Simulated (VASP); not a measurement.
# Cu (Copper): energy at zero smearing against volume scale, fitted and tested on a withheld row

System: Cu (Copper), 1 Cu in the cell, space group Fm-3m. From the study “Cu (Copper): heat capacity and expansion from phonons”.

Method: PBEsol; plane waves and PAW (Cu) (VASP 6.6.1). Settings shared by all rows: PAW datasets (Cu), PAW release PBE 64, 16×16×16 k-mesh, ENCUT 400 eV, ISMEAR 1, SIGMA 0.15 eV. Phonon-phonon terms beyond the change with volume and the electrons' free energy are left out, and the supercell is small, so the curves are least sure at high temperature.

Computed values, one withheld:

```tsv
volume scale	energy at zero smearing (eV)
0.98	-4.30526
1	?
1.02	-4.30783
1.04	-4.30253
1.06	-4.29340
1.08	-4.28101
```

Fit the rows given and predict the energy at zero smearing at volume scale = 1.

**Law.** Energy against volume follows the Birch–Murnaghan form, which is a polynomial in the Eulerian strain: second order (which fixes B′ at 4), a parabola in t = (V/1.04)^(−2/3) − 1. In symbols, E = c0 + c1 t + c2 t², with energy at zero smearing in eV.

**Fit.** Least squares on 5 rows gives c0 = -4.30253, c1 = -0.563153 and c2 = 12.2559.

```tsv
volume scale	t	computed	fit	computed − fit
0.98	0.040411	-4.30526	-4.305273	0.000013
1.02	0.01303	-4.30783	-4.307787	-0.000043
1.04	0	-4.30253	-4.302530	0.000000
1.06	-0.012619	-4.29340	-4.293472	0.000072
1.08	-0.024846	-4.28101	-4.280972	-0.000038
```

The slope vanishes at t = 0.02297, so the minimum lies at V = 1.04 × (1 + t)^(−3/2) = 1.005.

**Prediction.** At volume scale = 1, t = 0.026492, so the law predicts -4.308848 eV. The computed value is -4.30883 eV, 0.000018 above the prediction. The row lies between fitted rows, so this is an interpolation. The miss is smaller than the rms residual of the fit, 0.000042.

Wall times in the study that this comes from, which may hold more runs than are used here (VASP, cell relaxation, PBEsol, Cu, 1 atom, k-mesh 16×16×16, cutoff 400 eV): 6 runs, 1.6 to 4 s each, on 12 MPI ranks of Intel Xeon 6975P-C (Granite Rapids), shared host.

[Lines on the potential files, build, host, timing and source positions are cut from VASP's logs without a mark.]

[Logs are printed without paths, hosts, clocks, repeated set-up lines and the standing remarks that a program may print on its own settings, such as how far it seeks lower states.]

[Hosts, paths, dates, database ids (printed as entryN), source tags and the programs' standing remarks are cut or masked in the printed files.]

[In band tables of VASP the shares of atoms and orbitals are scaled to a sum of 1 inside the atoms' spheres.]
